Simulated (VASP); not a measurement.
# Si in VASP: further runs

The runs below take Si through single point, with PBE.

All numbers are computed with VASP 6.6.1; they aren't measurements. Logs are shortened: lines on timing, memory, paths and dates and some standing lists are left out, and cuts for length are marked.

### Step 1. The cell of the first run

The structure is hexagonal, space group P6/mmm (No. 191). The conventional cell has a = 2.527 Å, b = 2.527 Å, c = 2.373 Å, α = 90.00°, β = 90.00°, γ = 120.00°. Si (site symmetry 6/mmm) has 8 Si at 2.37 to 2.53 Å within 3.1 Å.

### Step 2. Single point, PBE

Input file INCAR:

```
  PREC = Accurate
  ENCUT = 520
  EDIFF = 1E-6
  ISMEAR = -1
  SIGMA = 0.1
  LREAL = F
  LASPH = T
  NELM = 60
  ALGO = Normal
  ISIF = 2
  LWAVE = F
  LCHARG = T
  GGA = PE
  LELF = T
  LVHAR = T
  NBANDS = 8
```

Input file KPOINTS:

```
Automatic mesh
0
Gamma
  16 16 14
```

Input file POSCAR:

```
Si
1.0
    2.5270000000      0.0000000000      0.0000000000
   -1.2635000000      2.1884500000      0.0000000000
    0.0000000000      0.0000000000      2.3730000000
Si
1
Direct
    0.0000000000      0.0000000000      0.0000000000
```

Potentials or basis: VASP PAW PBE potentials, release 64 (Si).

Command:

```console
> cat potpaw_PBE.64/Si/POTCAR > POTCAR
> mpirun -np 1 vasp_std > vasp.out
```

OUTCAR:

```text
PREC = Accurate
   ENCUT = 520
   EDIFF = 1E-6
   ISMEAR = -1
   LREAL = F
   LASPH = T
   NELM = 60
   ISIF = 2
   GGA = PE

 ion  position               nearest neighbor table
   1  0.000  0.000  0.000-

  LATTYP: Found a hexagonal cell.
 ALAT       =     2.5270000000
 C/A-ratio  =     0.9390581717

  Lattice vectors:

 A1 = (   2.5270000000,   0.0000000000,   0.0000000000)
 A2 = (  -1.2635000000,   2.1884500000,   0.0000000000)
 A3 = (   0.0000000000,   0.0000000000,   2.3730000000)

Analysis of symmetry for initial positions (statically):
=====================================================================
 Subroutine PRICEL returns:
 Original cell was already a primitive cell.

 Routine SETGRP: Setting up the symmetry group for a
 hexagonal supercell.

 Subroutine GETGRP returns: Found 24 space group operations
 (whereof 24 operations were pure point group operations)
 out of a pool of 24 trial point group operations.

The static configuration has the point symmetry D_6h.

Analysis of symmetry for dynamics (positions and initial velocities):
=====================================================================
 Subroutine PRICEL returns:
 Original cell was already a primitive cell.

 Routine SETGRP: Setting up the symmetry group for a
 hexagonal supercell.

 Subroutine GETGRP returns: Found 24 space group operations
 (whereof 24 operations were pure point group operations)
 out of a pool of 24 trial point group operations.

The dynamic configuration has the point symmetry D_6h.

 Subroutine INISYM returns: Found 24 space group operations
 (whereof 24 operations are pure point group operations),
 and found     1 'primitive' translations

----------------------------------------------------------------------------------------

                                     Primitive cell

  volume of cell :      13.1232

  direct lattice vectors                    reciprocal lattice vectors
     2.527000000  0.000000000  0.000000000     0.395726157  0.228472206  0.000000000
    -1.263500000  2.188450000  0.000000000     0.000000000  0.456944413  0.000000000
     0.000000000  0.000000000  2.373000000     0.000000000  0.000000000  0.421407501

  length of vectors
     2.527000000  2.527003295  2.373000000     0.456945009  0.456944413  0.421407501

  position of ions in fractional coordinates (direct lattice)
     0.000000000  0.000000000  0.000000000

  ion indices of the primitive-cell ions
   primitive index   ion index
                 1           1

----------------------------------------------------------------------------------------

 KPOINTS: Automatic mesh

Automatic generation of k-mesh.
 Grid dimensions read from file:
 generate k-points for:   16   16   14

 Generating k-lattice:

  Cartesian coordinates                     Fractional coordinates (reciprocal lattice)
     0.024732885  0.014279513  0.000000000     0.062500000  0.000000000  0.000000000
     0.000000000  0.028559026  0.000000000     0.000000000  0.062500000  0.000000000
     0.000000000  0.000000000  0.030100536     0.000000000  0.000000000  0.071428571

  Length of vectors
     0.028559063  0.028559026  0.030100536

  Shift w.r.t. Gamma in fractional coordinates (k-lattice)
     0.000000000  0.000000000  0.000000000

 Subroutine IBZKPT returns following result:
 ===========================================

 Found    240 irreducible k-points:

 Following reciprocal coordinates:
            Coordinates               Weight
  0.000000  0.000000  0.000000      1.000000
  0.062500  0.000000  0.000000      6.000000
  0.125000  0.000000  0.000000      6.000000
  0.187500 -0.000000  0.000000      6.000000
  0.250000  0.000000  0.000000      6.000000
  0.312500 -0.000000  0.000000      6.000000
[... 16 lines left out ...]
  0.187500  0.187500  0.000000      6.000000
  0.250000  0.187500  0.000000     12.000000
 [... further k-points ...]
   k-points           NKPTS =    240   k-points in BZ     NKDIM =    240   number of bands    NBANDS=      8
   number of dos      NEDOS =    301   number of ions     NIONS =      1
   total plane-waves  NPLWV =   7200
   dimension x,y,z NGX =    20 NGY =   20 NGZ =   18
   dimension x,y,z NGXF=    40 NGYF=   40 NGZF=   36
   ions per type =               1
   NGX,Y,Z   is equivalent  to a cutoff of  13.16, 13.16, 12.61 a.u.
   NGXF,Y,Z  is equivalent  to a cutoff of  26.32, 26.32, 25.22 a.u.
 SYSTEM =  unknown system
   PREC   = accura    normal or accurate (medium, high low for compatibility)
   ISTART =      0    job   : 0-new  1-cont  2-samecut
   ICHARG =      2    charge: 1-file 2-atom 10-const
   ISPIN  =      1    spin polarized calculation?
   LNONCOLLINEAR =      F non collinear calculations
   LSORBIT =      F    spin-orbit coupling
   LASPH  =      T    aspherical Exc in radial PAW
   ENCUT  =  520.0 eV  38.22 Ry    6.18 a.u.   4.70  4.70  4.41*2*pi/ulx,y,z
   NELM   =     60;   NELMIN=  2; NELMDL= -5     # of ELM steps
   EDIFF  = 0.1E-05   stopping-criterion for ELM
   LREAL  =      F    real-space projection
   EDIFFG = 0.1E-04   stopping-criterion for IOM
   NSW    =      0    number of steps for IOM
   IBRION =     -1    ionic relax: 0-MD 1-quasi-New 2-CG
   NFREE  =      0    steps in history (QN), initial steepest desc. (CG)
   ISIF   =      2    stress and relaxation
   ISYM   =      2    0-nonsym 1-usesym 2-fastsym
   POTIM  = 0.5000    time-step for ionic-motion
   TEBEG  =    0.0;   TEEND  =   0.0 temperature during run
   PSTRESS=    0.0 pullay stress
   NELECT =       4.0000    total number of electrons
   NUPDOWN=      -1.0000    fix difference up-down
   EMIN   =  10.00;   EMAX   =-10.00  energy-range for DOS
   EFERMI =   0.00;   METHOD = LEGACY
   ISMEAR =    -1;   SIGMA  =   0.10  broadening in eV -4-tet -1-fermi 0-gaus
   EFERMI_NEDOS =   21; number of points for ismear=-14 and -15
   IALGO  =     38    algorithm
   IMIX   =      4    mixing-type and parameters
     AMIX     =   0.40;   BMIX     =  1.00
     AMIX_MAG =   1.60;   BMIX_MAG =  1.00
  volume/ion in A,a.u.               =      13.12        88.56
  Fermi-wavevector in a.u.,A,eV,Ry     =   1.101746  2.081999 16.515364  1.213845
  Thomas-Fermi vector in A             =   2.238178
   LORBIT       =      0    0 simple, 1 ext, 2 COOP (PROOUT), +10 PAW based schemes
   GGA     = PE    functional components
   LHFCALC =     F    Hartree Fock is set to
   AEXX    =    0.0000 exact exchange contribution
   IVDW    =     0    specifies the selected vdW correction
   LEPSILON=     F    determine dielectric tensor
   LRPA    =     F    only Hartree local field effects (RPA)
 non-spin polarized calculation
  energy-cutoff  :      520.00
  volume of cell :       13.12
 maximum number of plane-waves:       369
 NGX is ok and might be reduce to    20
   NGX =  9   NGY =  9   NGZ =  9

 number of electron       4.0000000 magnetization

 Free energy of the ion-electron system (eV)
  ---------------------------------------------------
  ext. energy  EPLUGINS =         0.00000000
  ---------------------------------------------------
  free energy    TOTEN  =        -5.00923289 eV

  energy without entropy =       -4.99705031  energy(sigma->0) =       -5.00314160

 E-fermi :  11.2176     XC(G=0): -11.5262

 val. band max:       11.2000555729   @ k =   0.3750   0.1250   0.5000
 cond. band min:      11.2384305251   @ k =   0.2500   0.1875   0.0714
 fundamental gap:      0.0383749522
 Fermi energy:        11.2175572119

 k-point     1 :       0.0000    0.0000    0.0000
  band No.  band energies     occupation
      1      -3.9706      2.00000
      2      18.7991      0.00000
      3      20.1017      0.00000
      4      22.8005      0.00000
      5      22.8006      0.00000
      6      23.9108      0.00000
      7      23.9108      0.00000
      8      29.5256      0.00000

 k-point     2 :       0.0625    0.0000    0.0000
  band No.  band energies     occupation
      1      -3.8523      2.00000
      2      18.4642      0.00000
      3      20.2002      0.00000
      4      21.5106      0.00000
      5      21.7457      0.00000
      6      24.2907      0.00000
      7      25.1683      0.00000
      8      30.7982      0.00000

 k-point     3 :       0.1250    0.0000    0.0000
  band No.  band energies     occupation
      1      -3.4979      2.00000
      2      17.0597      0.00000
      3      20.1474      0.00000
      4      20.4772      0.00000
      5      20.4956      0.00000
      6      24.4745      0.00000
      7      27.0424      0.00000
      8      33.1775      0.00000

 k-point     4 :       0.1875   -0.0000    0.0000
  band No.  band energies     occupation
      1      -2.9089      2.00000
      2      14.7333      0.00000
      3      19.3827      0.00000
      4      19.4518      0.00000
      5      20.9873      0.00000
      6      24.7439      0.00000
      7      29.1379      0.00000
      8      34.6597      0.00000

 k-point     5 :       0.2500    0.0000    0.0000
  band No.  band energies     occupation
      1      -2.0875      2.00000
      2      12.2199      0.00009
      3      18.4837      0.00000
      4      18.9289      0.00000
      5      21.6740      0.00000
      6      25.3013      0.00000
      7      31.4161      0.00000
      8      33.8132      0.00000
[... 177 lines left out ...]
 k-point    22 :       0.4375    0.1250    0.0000
  band No.  band energies     occupation
      1       3.5947      2.00000
      2       3.9859      2.00000
      3      12.6166      0.00000
      4      22.2898      0.00000
      5      25.9706      0.00000
      6      27.4553      0.00000
      7      30.0142      0.00000
      8      31.5478      0.00000

 k-point    23 :       0.1875    0.1875    0.0000
  band No.  band energies     occupation
      1      -0.8045      2.00000
      2      11.4553      0.16987
      3      12.0230      0.00064
      4      22.7462      0.00000
      5      23.3929      0.00000
      6      27.0843      0.00000
      7      30.3538      0.00000
      8      32.6008      0.00000

 k-point    24 :       0.2500    0.1875    0.0000
  band No.  band energies     occupation
      1       0.3535      2.00000
      2       9.3354      2.00000
      3      11.1324      1.40197
      4      23.7084      0.00000
      5      24.1344      0.00000
      6      27.9113      0.00000
      7      31.1848      0.00000
      8      31.6932      0.00000

 [... further k-points ...]
[... 5 lines left out ...]
  --------------------------------------------------------------------------------------
  -------------------------------------------------------------------------------------
  Total        1.7104285      1.7104344      1.6565771      0.0000000     -0.0000000      0.0000000
  in kB      208.8218257    208.8225518    202.2472467      0.0000000     -0.0000000      0.0000000
  external PRESSURE =     206.6305414 kB  Pullay stress =       0.0000000 kB

 VOLUME and BASIS-vectors are now :
 -----------------------------------------------------------------------------
  energy-cutoff  :      520.00
  volume of cell :       13.12
      direct lattice vectors                 reciprocal lattice vectors
     2.527000000  0.000000000  0.000000000     0.395726157  0.228472206  0.000000000
    -1.263500000  2.188450000  0.000000000     0.000000000  0.456944413  0.000000000
     0.000000000  0.000000000  2.373000000     0.000000000  0.000000000  0.421407501

 POSITION                                       TOTAL-FORCE (eV/Angst)
 -----------------------------------------------------------------------------------
      0.00000      0.00000      0.00000         0.000000      0.000000      0.000000
 -----------------------------------------------------------------------------------
    total drift:                               -0.000000     -0.000000      0.000000

  FREE ENERGIE OF THE ION-ELECTRON SYSTEM (eV)
  ---------------------------------------------------
  free  energy   TOTEN  =        -5.0092328914 eV

  energy  without entropy=       -4.9970503068  energy(sigma->0) =       -5.00314160
```

It took 19 s on 1 thread of Intel Xeon Platinum 8259CL at 2.50GHz (Skylake/Cascade Lake), shared host; peak memory 0.13 GiB.

What came out:

* Free energy: -5.0092 eV
* Pressure: 20.7 GPa
* Band gap on the k mesh: zero (band 2 reaches 18.80 eV, above the bottom of band 3 at 6.67 eV)

Levels at points of the mesh, in eV from the Fermi level:
| k point | band 1 | band 2 | band 3 | band 4 | band 5 |
| --- | --- | --- | --- | --- | --- |
| (0.00, 0.00, 0.00) | -15.19 | 7.58 | 8.88 | 11.58 | 11.58 |
| (0.50, 0.00, 0.00) | -7.97 | -7.57 | 5.67 | 6.57 | 14.52 |
| (0.00, 0.00, 0.50) | -9.68 | -8.03 | 15.74 | 15.74 | 15.88 |
| (0.50, 0.00, 0.50) | -3.20 | -2.34 | -1.50 | 0.95 | 9.92 |

### Step 3. Single point, PBE

Input file INCAR:

```
PREC = Accurate
ENCUT = 520
EDIFF = 1E-7
ISMEAR = -1
SIGMA = 0.1
LREAL = False
LASPH = True
NELM = 60
ALGO = Normal
ISIF = 2
LWAVE = False
LCHARG = False
GGA = PE
NBANDS = 8
```

KPOINTS is that of step 2.

Input file POSCAR:

```
Si
1.0
    2.5270000000     -0.0126350000      0.0000000000
   -1.2744422500      2.1947675000      0.0000000000
    0.0000000000      0.0000000000      2.3730000000
Si
1
Direct
    0.0000000000      0.0000000000      0.0000000000
```

Potentials or basis: VASP PAW PBE potentials, release 64 (Si).

Command:

```console
> cat potpaw_PBE.64/Si/POTCAR > POTCAR
> mpirun -np 1 vasp_std > vasp.out
```

OUTCAR:

```text
PREC = Accurate
   ENCUT = 520
   EDIFF = 1E-7
   ISMEAR = -1
   LREAL = False
   LASPH = True
   NELM = 60
   ISIF = 2
   GGA = PE

 ion  position               nearest neighbor table
   1  0.000  0.000  0.000-

  LATTYP: Found a simple monoclinic cell.
 ALAT       =     2.5160689904
 B/A-ratio  =     0.9431378905
 C/A-ratio  =     1.0043570335
 COS(beta)  =    -0.4934807320

  Lattice vectors:

 A1 = (   1.2525577500,   2.1821325000,   0.0000000000)
 A2 = (   0.0000000000,   0.0000000000,  -2.3730000000)
 A3 = (  -2.5270000000,   0.0126350000,   0.0000000000)

Analysis of symmetry for initial positions (statically):
=====================================================================
 Subroutine PRICEL returns:
 Original cell was already a primitive cell.

 Routine SETGRP: Setting up the symmetry group for a
 simple monoclinic supercell.

 Subroutine GETGRP returns: Found  4 space group operations
[... 155 lines left out ...]
  ---------------------------------------------------
  ext. energy  EPLUGINS =         0.00000000
  ---------------------------------------------------
  free energy    TOTEN  =        -5.00910438 eV

  energy without entropy =       -4.99701243  energy(sigma->0) =       -5.00305841

 E-fermi :  11.2194     XC(G=0): -11.5262

 val. band max:       11.2049037143   @ k =   0.5000   0.1250   0.4286
 cond. band min:      11.2253391549   @ k =   0.1250   0.5000   0.5000
 fundamental gap:      0.0204354406
 Fermi energy:        11.2194083908

 k-point     1 :       0.0000    0.0000    0.0000
  band No.  band energies     occupation
      1      -3.9706      2.00000
      2      18.7988      0.00000
      3      20.1017      0.00000
      4      22.6743      0.00000
      5      22.9228      0.00000
      6      23.7264      0.00000
      7      24.0985      0.00000
      8      29.5369      0.00000
[... 243 lines left out ...]
 k-point    24 :      -0.1250    0.0625    0.0000
  band No.  band energies     occupation
      1      -3.6159      2.00000
      2      17.6848      0.00000
      3      19.7104      0.00000
      4      20.3972      0.00000
      5      21.4176      0.00000
      6      24.6962      0.00000
      7      26.1649      0.00000
      8      32.7756      0.00000

 [... further k-points ...]
[... 5 lines left out ...]
  --------------------------------------------------------------------------------------
  -------------------------------------------------------------------------------------
  Total        1.7085759      1.7122194      1.6601336      0.0202485      0.0000000      0.0000000
  in kB      208.6008683    209.0456973    202.6865190      2.4721435      0.0000000      0.0000000
  external PRESSURE =     206.7776949 kB  Pullay stress =       0.0000000 kB

 VOLUME and BASIS-vectors are now :
 -----------------------------------------------------------------------------
  energy-cutoff  :      520.00
  volume of cell :       13.12
      direct lattice vectors                 reciprocal lattice vectors
     2.527000000 -0.012635000  0.000000000     0.396878440  0.230456599  0.000000000
    -1.274442250  2.194767500  0.000000000     0.002284779  0.456955837  0.000000000
     0.000000000  0.000000000  2.373000000     0.000000000  0.000000000  0.421407501

 POSITION                                       TOTAL-FORCE (eV/Angst)
 -----------------------------------------------------------------------------------
      0.00000      0.00000      0.00000         0.000000      0.000000      0.000000
 -----------------------------------------------------------------------------------
    total drift:                                0.000000      0.000000      0.000000

  FREE ENERGIE OF THE ION-ELECTRON SYSTEM (eV)
  ---------------------------------------------------
  free  energy   TOTEN  =        -5.0091043793 eV

  energy  without entropy=       -4.9970124345  energy(sigma->0) =       -5.00305841
```

stdout:

```text
POSCAR found type information on POSCAR Si
 POSCAR found :  1 types and       1 ions
 scaLAPACK will be used
 LDA part: xc-table for (Slater+PW92), standard interpolation
 POSCAR, INCAR and KPOINTS ok, starting setup
 FFT: planning ... GRIDC
 FFT: planning ... GRID_SOFT
 FFT: planning ... GRID
 WAVECAR not read
 entering main loop
```

Wall time 79 s (1 thread of Intel Xeon Platinum 8259CL at 2.50GHz (Skylake/Cascade Lake), shared host); peak memory 0.19 GiB.

What came out:

```
Free energy            : -5.0091 eV
Pressure               : 20.7 GPa
Band gap on the k mesh : zero (band 2 reaches 18.80 eV, above the bottom of band 3 at 6.67 eV)
```

Stress tensor (GPa, compression positive):
```
20.86  0.25  0.00
 0.25 20.90  0.00
 0.00  0.00 20.27
```

(Continued in part 2 of 2.)
